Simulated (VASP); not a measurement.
# HfV2 (Fd-3m) in VASP: notebook

HfV2 is run at these levels: PBEsol; tasks: single point.

Program: VASP 6.6.1. These are calculated values, not measurements. Logs are shortened: lines on timing, memory, paths and dates and some standing lists are left out, and cuts for length are marked.

## Step 1: The cell of the first run

Symmetry: Fd-3m, No. 227, cubic system. Conventional cell: a = 7.071 Å, b = 7.071 Å, c = 7.071 Å, α = 90.00°, β = 90.00°, γ = 90.00°. Within 3.9 Å of Hf (site symmetry -43m) lie 12 V at 2.93 Å and 4 Hf at 3.06 Å. V (site symmetry -3m) has 6 V at 2.50 Å and 6 Hf at 2.93 Å within 3.3 Å.

## Step 2: Single point, PBEsol (14.73 Å³/atom)

INCAR reads:

```
SYSTEM = HfV2
ALGO = Normal
EDIFF = 1E-6
ENCUT = 500
GGA = PS
GGA_COMPAT = .False.
ISIF = 2
ISMEAR = 0
LASPH = .True.
LCHARG = .True.
LELF = .True.
LREAL = .False.
LVHAR = .True.
LWAVE = .False.
NBANDS = 45
NELM = 120
PREC = Accurate
SIGMA = 0.1
```

KPOINTS reads:

```
k-points
0
Gamma
  8 8 8
  0 0 0
```

POSCAR reads:

```
HfV2
1.0
    0.0000000000      3.5352646165      3.5352646165
    3.5352646165      0.0000000000      3.5352646165
    3.5352646165      3.5352646165      0.0000000000
Hf V
2 4
Direct
    0.0000000000      0.0000000000      0.0000000000
    0.2500000000      0.2500000000      0.2500000000
    0.6250000000      0.6250000000      0.6250000000
    0.1250000000      0.6250000000      0.6250000000
    0.6250000000      0.6250000000      0.1250000000
    0.6250000000      0.1250000000      0.6250000000
```

Potentials or basis: VASP PAW PBE potentials, release 64 (Hf_pv, V_sv).

The run is started by

```
cat potpaw_PBE.64/Hf_pv/POTCAR potpaw_PBE.64/V_sv/POTCAR > POTCAR
mpirun -np 1 vasp_std > vasp.out
```

OUTCAR:

```text
SYSTEM = HfV2
   EDIFF = 1E-6
   ENCUT = 500
   GGA = PS
   ISIF = 2
   ISMEAR = 0
   LASPH = .True.
   LREAL = .False.
   NELM = 120
   PREC = Accurate

 ion  position               nearest neighbor table
   1  0.000  0.000  0.000-   3 2.93   3 2.93   3 2.93   4 2.93   5 2.93   6 2.93   6 2.93   5 2.93
                             4 2.93   5 2.93   6 2.93   4 2.93   2 3.06   2 3.06   2 3.06   2 3.06
   2  0.250  0.250  0.250-   4 2.93   5 2.93   6 2.93   3 2.93   3 2.93   3 2.93   5 2.93   4 2.93
                             5 2.93   6 2.93   4 2.93   6 2.93   1 3.06   1 3.06   1 3.06   1 3.06
   3  0.625  0.625  0.625-   4 2.50   5 2.50   6 2.50   5 2.50   6 2.50   4 2.50   1 2.93   2 2.93
                             1 2.93   2 2.93   1 2.93   2 2.93
   4  0.125  0.625  0.625-   3 2.50   5 2.50   6 2.50   3 2.50   5 2.50   6 2.50   1 2.93   2 2.93
                             2 2.93   1 2.93   2 2.93   1 2.93
   5  0.625  0.625  0.125-   3 2.50   3 2.50   4 2.50   6 2.50   6 2.50   4 2.50   1 2.93   2 2.93
                             1 2.93   2 2.93   1 2.93   2 2.93
   6  0.625  0.125  0.625-   3 2.50   5 2.50   3 2.50   4 2.50   5 2.50   4 2.50   1 2.93   2 2.93
                             1 2.93   2 2.93   2 2.93   1 2.93

  LATTYP: Found a face centered cubic cell.
 ALAT       =     7.0705292330

  Lattice vectors:

 A1 = (   0.0000000000,   3.5352646165,   3.5352646165)
 A2 = (   3.5352646165,   0.0000000000,   3.5352646165)
 A3 = (   3.5352646165,   3.5352646165,   0.0000000000)

Analysis of symmetry for initial positions (statically):
=====================================================================
 Subroutine PRICEL returns:
 Original cell was already a primitive cell.

 Routine SETGRP: Setting up the symmetry group for a
 face centered cubic supercell.

 Subroutine GETGRP returns: Found 48 space group operations
 (whereof 24 operations were pure point group operations)
 out of a pool of 48 trial point group operations.

The static configuration has the point symmetry T_d .
 The point group associated with its full space group is O_h .

Analysis of symmetry for dynamics (positions and initial velocities):
=====================================================================
 Subroutine PRICEL returns:
 Original cell was already a primitive cell.

 Routine SETGRP: Setting up the symmetry group for a
 face centered cubic supercell.

 Subroutine GETGRP returns: Found 48 space group operations
 (whereof 24 operations were pure point group operations)
 out of a pool of 48 trial point group operations.

The dynamic configuration has the point symmetry T_d .
 The point group associated with its full space group is O_h .

 Subroutine INISYM returns: Found 48 space group operations
[... 112 lines left out ...]
   ISYM   =      2    0-nonsym 1-usesym 2-fastsym
   POTIM  = 0.5000    time-step for ionic-motion
   TEBEG  =    0.0;   TEEND  =   0.0 temperature during run
   PSTRESS=    0.0 pullay stress
   NELECT =      72.0000    total number of electrons
   NUPDOWN=      -1.0000    fix difference up-down
   EMIN   =  10.00;   EMAX   =-10.00  energy-range for DOS
   EFERMI =   0.00;   METHOD = LEGACY
   ISMEAR =     0;   SIGMA  =   0.10  broadening in eV -4-tet -1-fermi 0-gaus
   EFERMI_NEDOS =   21; number of points for ismear=-14 and -15
   IALGO  =     38    algorithm
   IMIX   =      4    mixing-type and parameters
     AMIX     =   0.40;   BMIX     =  1.00
     AMIX_MAG =   1.60;   BMIX_MAG =  1.00
  volume/ion in A,a.u.               =      14.73        99.39
  Fermi-wavevector in a.u.,A,eV,Ry     =   1.529045  2.889477 31.810150  2.337980
  Thomas-Fermi vector in A             =   2.636721
   LORBIT       =      0    0 simple, 1 ext, 2 COOP (PROOUT), +10 PAW based schemes
   GGA     = PS    functional components
   LHFCALC =     F    Hartree Fock is set to
   AEXX    =    0.0000 exact exchange contribution
   IVDW    =     0    specifies the selected vdW correction
   LEPSILON=     F    determine dielectric tensor
   LRPA    =     F    only Hartree local field effects (RPA)
 non-spin polarized calculation
 Gauss-broadening in eV      SIGMA  =   0.10
  energy-cutoff  :      500.00
  volume of cell :       88.37
 maximum number of plane-waves:      2272
   NGX = 19   NGY = 19   NGZ = 19

 number of electron      71.9999988 magnetization

 Free energy of the ion-electron system (eV)
  ---------------------------------------------------
  ext. energy  EPLUGINS =         0.00000000
  ---------------------------------------------------
  free energy    TOTEN  =       -59.21454586 eV

  energy without entropy =      -59.15953362  energy(sigma->0) =      -59.18703974

 E-fermi :   8.1198     XC(G=0): -12.8778

 val. band max:        8.1165267592   @ k =  -0.3750   0.1250   0.0000
 cond. band min:       8.1211992409   @ k =   0.5000   0.3750   0.0000
 fundamental gap:      0.0046724817
 Fermi energy:         8.1198209268

 k-point     1 :       0.0000    0.0000    0.0000
  band No.  band energies     occupation
      1     -55.0127      2.00000
      2     -54.7486      2.00000
      3     -54.7486      2.00000
      4     -54.7486      2.00000
      5     -29.7605      2.00000
      6     -29.1951      2.00000
[... 1141 lines left out ...]
     44      10.9382      0.00000
     45      11.1128      0.00000

 [... further k-points ...]

------------------------ aborting loop because EDIFF is reached ----------------------------------------

  FORCE on cell =-STRESS in cart. coord.  units (eV):
  Direction    XX          YY          ZZ          XY          YZ          ZX
  --------------------------------------------------------------------------------------
  -------------------------------------------------------------------------------------
  Total        5.9233470      5.9233470      5.9233470      0.0000000      0.0000000      0.0000000
  in kB      107.3944855    107.3944855    107.3944855      0.0000000      0.0000000      0.0000000
  external PRESSURE =     107.3944855 kB  Pullay stress =       0.0000000 kB

 VOLUME and BASIS-vectors are now :
 -----------------------------------------------------------------------------
  energy-cutoff  :      500.00
  volume of cell :       88.37
      direct lattice vectors                 reciprocal lattice vectors
     0.000000000  3.535264617  3.535264617    -0.141432129  0.141432129  0.141432129
     3.535264617  0.000000000  3.535264617     0.141432129 -0.141432129  0.141432129
     3.535264617  3.535264617  0.000000000     0.141432129  0.141432129 -0.141432129

 POSITION                                       TOTAL-FORCE (eV/Angst)
 -----------------------------------------------------------------------------------
      0.00000      0.00000      0.00000         0.000000      0.000000      0.000000
      1.76763      1.76763      1.76763        -0.000000     -0.000000     -0.000000
      4.41908      4.41908      4.41908         0.000000      0.000000     -0.000000
      4.41908      2.65145      2.65145         0.000000      0.000000     -0.000000
      2.65145      2.65145      4.41908         0.000000      0.000000     -0.000000
      2.65145      4.41908      2.65145         0.000000      0.000000     -0.000000
 -----------------------------------------------------------------------------------
    total drift:                                0.000000      0.000000      0.000000

  FREE ENERGIE OF THE ION-ELECTRON SYSTEM (eV)
  ---------------------------------------------------
  free  energy   TOTEN  =       -59.2145458587 eV

  energy  without entropy=      -59.1595336206  energy(sigma->0) =      -59.18703974
```

OSZICAR:

```text
N       E                     dE             d eps       ncg     rms          rms(c)
DAV:   1     0.940121600553E+03    0.94012E+03   -0.41152E+04  2674   0.173E+03
DAV:   2    -0.944713000027E+01   -0.94957E+03   -0.93293E+03  2610   0.574E+02
DAV:   3    -0.632425643624E+02   -0.53795E+02   -0.52055E+02  3570   0.135E+02
DAV:   4    -0.650407954879E+02   -0.17982E+01   -0.17598E+01  3124   0.214E+01
DAV:   5    -0.650800305228E+02   -0.39235E-01   -0.39147E-01  3152   0.336E+00    0.104E+02
DAV:   6    -0.639746459003E+02    0.11054E+01   -0.83760E+01  3443   0.453E+01    0.197E+01
DAV:   7    -0.630047960048E+02    0.96985E+00   -0.78269E+01  3399   0.354E+01    0.630E+01
DAV:   8    -0.591854381087E+02    0.38194E+01   -0.28187E+01  3342   0.214E+01    0.629E+00
DAV:   9    -0.592168030597E+02   -0.31365E-01   -0.48577E-01  3199   0.335E+00    0.126E+00
DAV:  10    -0.592147455755E+02    0.20575E-02   -0.18769E-02  3230   0.610E-01    0.470E-01
DAV:  11    -0.592146279019E+02    0.11767E-03   -0.17647E-03  3613   0.206E-01    0.285E-01
DAV:  12    -0.592145466961E+02    0.81206E-04   -0.19976E-04  3162   0.836E-02    0.503E-02
DAV:  13    -0.592145479422E+02   -0.12461E-05   -0.59119E-05  3415   0.283E-02    0.167E-02
DAV:  14    -0.592145459937E+02    0.19485E-05   -0.14223E-05  2970   0.108E-02    0.413E-03
DAV:  15    -0.592145458587E+02    0.13498E-06   -0.21104E-06  2183   0.523E-03
   1 F= -.59214546E+02 E0= -.59187040E+02  d E =-.550122E-01
```

Run time: 2.2 min. Hardware: 1 thread of AMD EPYC 7R13 (Zen 3), shared host; peak memory 0.22 GiB.

Results:

- Free energy: -59.2145 eV
- Pressure: 10.7 GPa
- Band gap on the k mesh: zero (bands 36 and 37 overlap by 0.91 eV)

Caveat: the cell stands under pressure; the PAW data sets were made with another functional, which shifts forces and pressure a little; spin-orbit coupling is left out, which moves the levels of the heavy elements.

## Step 3: Single point, PBEsol (15.20 Å³/atom)

This run uses another cell than the first one, of 15.20 Å³/atom.

INCAR reads:

```
ALGO     = Normal         # electronic algorithm
EDIFF    = 1E-6           # SCF threshold, eV
ENCUT    = 500            # plane-wave cutoff, eV
GGA      = PS             # functional
GGA_COMPAT= False        
ISIF     = 2              # what is computed and relaxed
ISMEAR   = 0              # smearing method
LASPH    = True           # aspherical terms in the spheres
LCHARG   = False          # write CHGCAR
LREAL    = False          # projectors in reciprocal space
LWAVE    = False          # write WAVECAR
NBANDS   = 45             # bands
NELM     = 120            # most SCF steps
PREC     = Accurate       # precision mode
SIGMA    = 0.1            # smearing width, eV
```

KPOINTS reads:

```
k-points
0
Gamma
  8 8 8
```

POSCAR, as its differences from that of step 2:

```diff
@@ -2,5 +2,5 @@
 1.0
-    0.0000000000      3.5352646165      3.5352646165
-    3.5352646165      0.0000000000      3.5352646165
-    3.5352646165      3.5352646165      0.0000000000
+    0.0000000000      3.5724806631      3.5724806631
+    3.5724806631      0.0000000000      3.5724806631
+    3.5724806631      3.5724806631      0.0000000000
 Hf V
```

Potentials or basis: VASP PAW PBE potentials, release 64 (Hf_pv, V_sv).

The run is started by

```
cat potpaw_PBE.64/Hf_pv/POTCAR potpaw_PBE.64/V_sv/POTCAR > POTCAR
mpirun -np 1 vasp_std > vasp.out
```

Run time: 2.5 min. Hardware: 1 thread of AMD EPYC 7R13 (Zen 3), shared host; peak memory 0.25 GiB.

The run converged. Its results:

```yaml
Free_energy: -59.3530 eV
Pressure: 4.9 GPa
Band_gap_on_the_k_mesh: zero (bands 36 and 37 overlap by 0.83 eV)
```

Levels at points of the mesh, in eV from the Fermi level:
```csv
k point,band 33,band 34,band 35,band 36,band 37,band 38,band 39,band 40
"(0.00, 0.00, 0.00)",-0.39,-0.39,0.55,0.55,0.55,1.74,1.74,1.74
"(0.50, 0.00, 0.00)",-0.35,-0.34,-0.34,0.07,0.07,0.08,2.15,2.15
"(0.50, 0.50, 0.00)",-0.43,-0.43,-0.38,-0.38,-0.08,-0.08,0.63,0.63
```

Caveat: the cell stands under pressure; the PAW data sets were made with another functional, which shifts forces and pressure a little; spin-orbit coupling is left out, which moves the levels of the heavy elements.

[end of part 1 of 2]

The gap in the log of VASP goes by the Fermi energy; the results here count the filled bands.